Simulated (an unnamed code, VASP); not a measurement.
# Cross-check of SnSe2 between VASP and the unnamed code, part 2 of 2

One calculation is typed for both programs; each brings its own data sets. How far apart do they land? Of the first pair: The structure shown is the start of the unnamed-code relaxation below; VASP solves that cell, so the two are compared at the walk's first step.

VASP 6.6.1 and the unnamed code.

So far. Step 3 (VASP: single point, PBE with D3(BJ), start cell, pair 1): The run ends at a pressure of 2.22 GPa, with forces up to 0.18 eV/Å. Step 6 (VASP: single point, PBE with D3(BJ), cell relaxed in …): The run ends at a pressure of 1.51 GPa, with forces up to 0.015 eV/Å.

### 8. The unnamed code: relaxation, PBE with D3(BJ)

Level of this step: the unnamed code beside VASP: Kohn-Sham DFT, plane waves, PBE with D3(BJ) (unnamed code).

The two programs are compared at the cell with which this relaxation starts, whose forces are those of its first step. The cell compared in this pair holds 75.17 Å³, against 73.64 Å³ for the pair before.

The structure compared here is the start of the unnamed-code relaxation; VASP solves that cell, so the two are compared at the walk's first step.

Input file input.yaml:

```yaml
crystal:
  lattice:
    - [3.8138265361, 0.0, 0.0]
    - [-1.906913268, 3.3028706659, 0.0]
    - [0.0, 0.0, 5.9674679408]
  atoms:
    - { symbol: Se, position: [0.3333333333, 0.6666666667, 0.2652777559] }
    - { symbol: Se, position: [0.6666666667, 0.3333333333, 0.7347222441] }
    - { symbol: Sn, position: [0.0, 0.0, 0.0] }
kpoints:
  mp_grid: { grid: [21, 21, 10] }
hamiltonian:
  xc: pbe
  dispersion: d3bj
  pseudopotentials: { kind: paw, paw: { folder: soft_1 } }
scf:
  occupations: { method: gaussian, width: 0.02 }
output:
  forces: true
  stress: true
  eigenvalues: true
relax:
  adjacent_minimum: "off"
  f_tol: 0.001
  max_steps: 60
  cell: { stress_tol: 0.01, fix: [volume] }
```

On the command line:

```console
dft run input.yaml --threads 4 --pin off --max-ram 10240MiB --backend cpu --events-out ev --progress --plain --runs-dir out
```

Numbers of over 12 decimals in the logs are rounded to 6 here.

Log:

```text
[...]
Crystal: 3 atoms, lattice volume = 75.170 Å³
Basis set: ecut = 420 eV, 1459 PW (Γ), exchange–correlation on 54×54×80 points (8 copies of the dense FFT grid, shifted against one another)
Bands: 28, of which v1, the nominal top of the filled ones, is band 23 counted from 1 (22 counted from 0)
Symmetry: 12 space group operations
[...]
k-points: 436 of 4410
[...]
--- Relaxed structure (5 steps of the walk, 4 accepted, 1 SCFs on fresh bases) ---
[...]
cell:  # Å, volume = 75.1697 Å³
    - [3.830607, -2.8994481672723074e-11, -5.354531490287351e-19]
    - [-1.915304, 3.317403, 0]
    - [-8.378198301346744e-19, -4.837155044521955e-19, 5.915300]
  atoms:
    - { symbol: Se, position: [0.333333, 0.666667, 0.269277] }
    - { symbol: Se, position: [0.666667, 0.333333, 0.730723] }
    - { symbol: Sn, position: [0, 0, 0] }
[key lines of the parts left out:]
SCF converged after 8 iterations
Free energy (F): -16964.517837 eV
Fermi energy:    8.692193 eV
P = ⅓ Tr σ = 0.6296 GPa (6.296 kbar)
```

Wall time 72 s (4 threads of Arm Neoverse V1, shared host); peak memory 0.93 GiB.

### 9. VASP: single point, PBE with D3(BJ), start cell, pair 3

The same cell, functional, mesh and smearing now go to VASP, with its own data sets.

Input file INCAR:

```
SYSTEM = SnSe2
PREC = Accurate
ENCUT = 400
EDIFF = 1E-06
NELM = 120
ISMEAR = 0
SIGMA = 0.02
LREAL = .FALSE.
ALGO = Normal
GGA = PE
IVDW = 12
NBANDS = 19
LORBIT = 11
LWAVE = .FALSE.
LCHARG = .FALSE.
ISIF = 2
LASPH = .TRUE.
GGA_COMPAT = .FALSE.
EFERMI = MIDGAP
KPAR = 2
```

Input file POSCAR:

```
SnSe2
1.0
    3.8138270000      0.0000000000      0.0000000000
   -1.9069130000      3.3028710000      0.0000000000
    0.0000000000      0.0000000000      5.9674680000
Se Sn
2 1
Direct
    0.3333332459      0.6666666667      0.2652778364
    0.6666664919      0.3333333333      0.7347221636
    0.0000000000      0.0000000000      0.0000000000
```

Input file KPOINTS:

```
Automatic mesh
0
Gamma
21 21 10
0 0 0
```

Potentials, in the order of the species: Se and Sn_d (PBE family, release 64).

On the command line:

```console
mpirun -np 2 vasp_std
```

Log:

```text
[... set-up lines as in an earlier step ...]
 entering main loop
       N       E                     dE             d eps       ncg     rms          rms(c)
DAV:   1     0.181734593227E+03    0.18173E+03   -0.10670E+04 16853   0.132E+03
DAV:   2     0.749784319181E+01   -0.17424E+03   -0.16893E+03 18024   0.341E+02
DAV:   3    -0.114222850026E+02   -0.18920E+02   -0.18509E+02 20266   0.106E+02
DAV:   4    -0.120116912724E+02   -0.58941E+00   -0.58838E+00 19616   0.200E+01
[...]
DAV:  10    -0.117757750997E+02   -0.58640E-05   -0.11855E-04 21227   0.759E-02    0.330E-02
DAV:  11    -0.117758037527E+02   -0.28653E-04   -0.45920E-05 17225   0.385E-02    0.820E-03
DAV:  12    -0.117758038114E+02   -0.58649E-07   -0.21403E-06 16727   0.115E-02
   1 F= -.12891051E+02 E0= -.12891051E+02  d E =-.204605E-44
```

From OUTCAR (step 9):

```text
 Edisp (eV)   -1.11525

  Total       0.68496     0.68496     0.69894     0.00000     0.00000    -0.00000
  in kB      14.59929    14.59929    14.89735     0.00000     0.00000    -0.00000
  external pressure =       14.70 kB  Pullay stress =        0.00 kB

 POSITION                                       TOTAL-FORCE (eV/Angst)
 -----------------------------------------------------------------------------------
     -0.00000      2.20191      1.58304         0.000000     -0.000000      0.176839
      1.90691      1.10096      4.38443        -0.000000      0.000000     -0.176839
      0.00000      0.00000      0.00000         0.000000      0.000000      0.000000
 -----------------------------------------------------------------------------------
    total drift:                                0.000343     -0.000000     -0.000000

  FREE ENERGIE OF THE ION-ELECTRON SYSTEM (eV)
  ---------------------------------------------------
  free  energy   TOTEN  =       -12.8910514155 eV

  energy  without entropy=      -12.8910514155  energy(sigma->0) =      -12.89105142

[... 1 part as in an earlier step ...]

[... 2 further parts left out ...]
[key lines of the parts left out:]
E-fermi :   4.8669
```

The run ends at a pressure of 1.47 GPa, with forces up to 0.18 eV/Å.

### 10. Side by side

What differs besides the data sets and the points named for the pairs above, as far as they apply: the data sets hold 46 valence electrons in the unnamed code (on its PAW soft_1 files) and 26 in VASP. Total energies have different zeros and are not compared.

Forces (eV/Å; atoms numbered as in POSCAR):

```csv
atom,"unnamed code x, y, z","VASP x, y, z"
Se1,"0.000, 0.000, 0.162","0.000, 0.000, 0.177"
Se2,"0.000, 0.000, -0.162","0.000, 0.000, -0.177"
Sn3,"0.000, 0.000, 0.000","0.000, 0.000, 0.000"
```

The forces differ by 7.1 meV/Å r.m.s., which is 8.5 % of the r.m.s. force of 0.083 eV/Å (both taken over all components).

### 11. Results

```
r.m.s. force difference (single point, PBE with D3(BJ), start cell, pair 1)                   : 7.3 meV/Å
difference in gap on the k mesh (single point, PBE with D3(BJ), cell relaxed in part, pair 2) : 0.0050 eV
r.m.s. force difference (single point, PBE with D3(BJ), cell relaxed in part, pair 2)         : 6.9 meV/Å
r.m.s. force difference (single point, PBE with D3(BJ), start cell, pair 3)                   : 7.1 meV/Å
```

**Reading.** The r.m.s. force difference is 7.3 meV/Å (single point, PBE with D3(BJ), start cell, pair 1), within the 12 meV/Å picked in this series as the mark of a large difference. The data sets hold unlike numbers of valence electrons (46 in the unnamed code and 26 in VASP), so part of the differences may come from the potentials. Such differences can come from data sets, numerical settings and the points named under the comparisons, not from the functional's error against experiment.

[Lines on the potential files, build, host, timing and source positions are cut from VASP's logs without a mark.]

[Logs are printed without paths, hosts, clocks, repeated set-up lines and the standing remarks that a program may print on its own settings, such as how far it seeks lower states.]

[Hosts, paths, dates, database ids (printed as entryN), source tags and the programs' standing remarks are cut or masked in the printed files.]

[VASP runs that did not converge can be left out without a line of their own.]
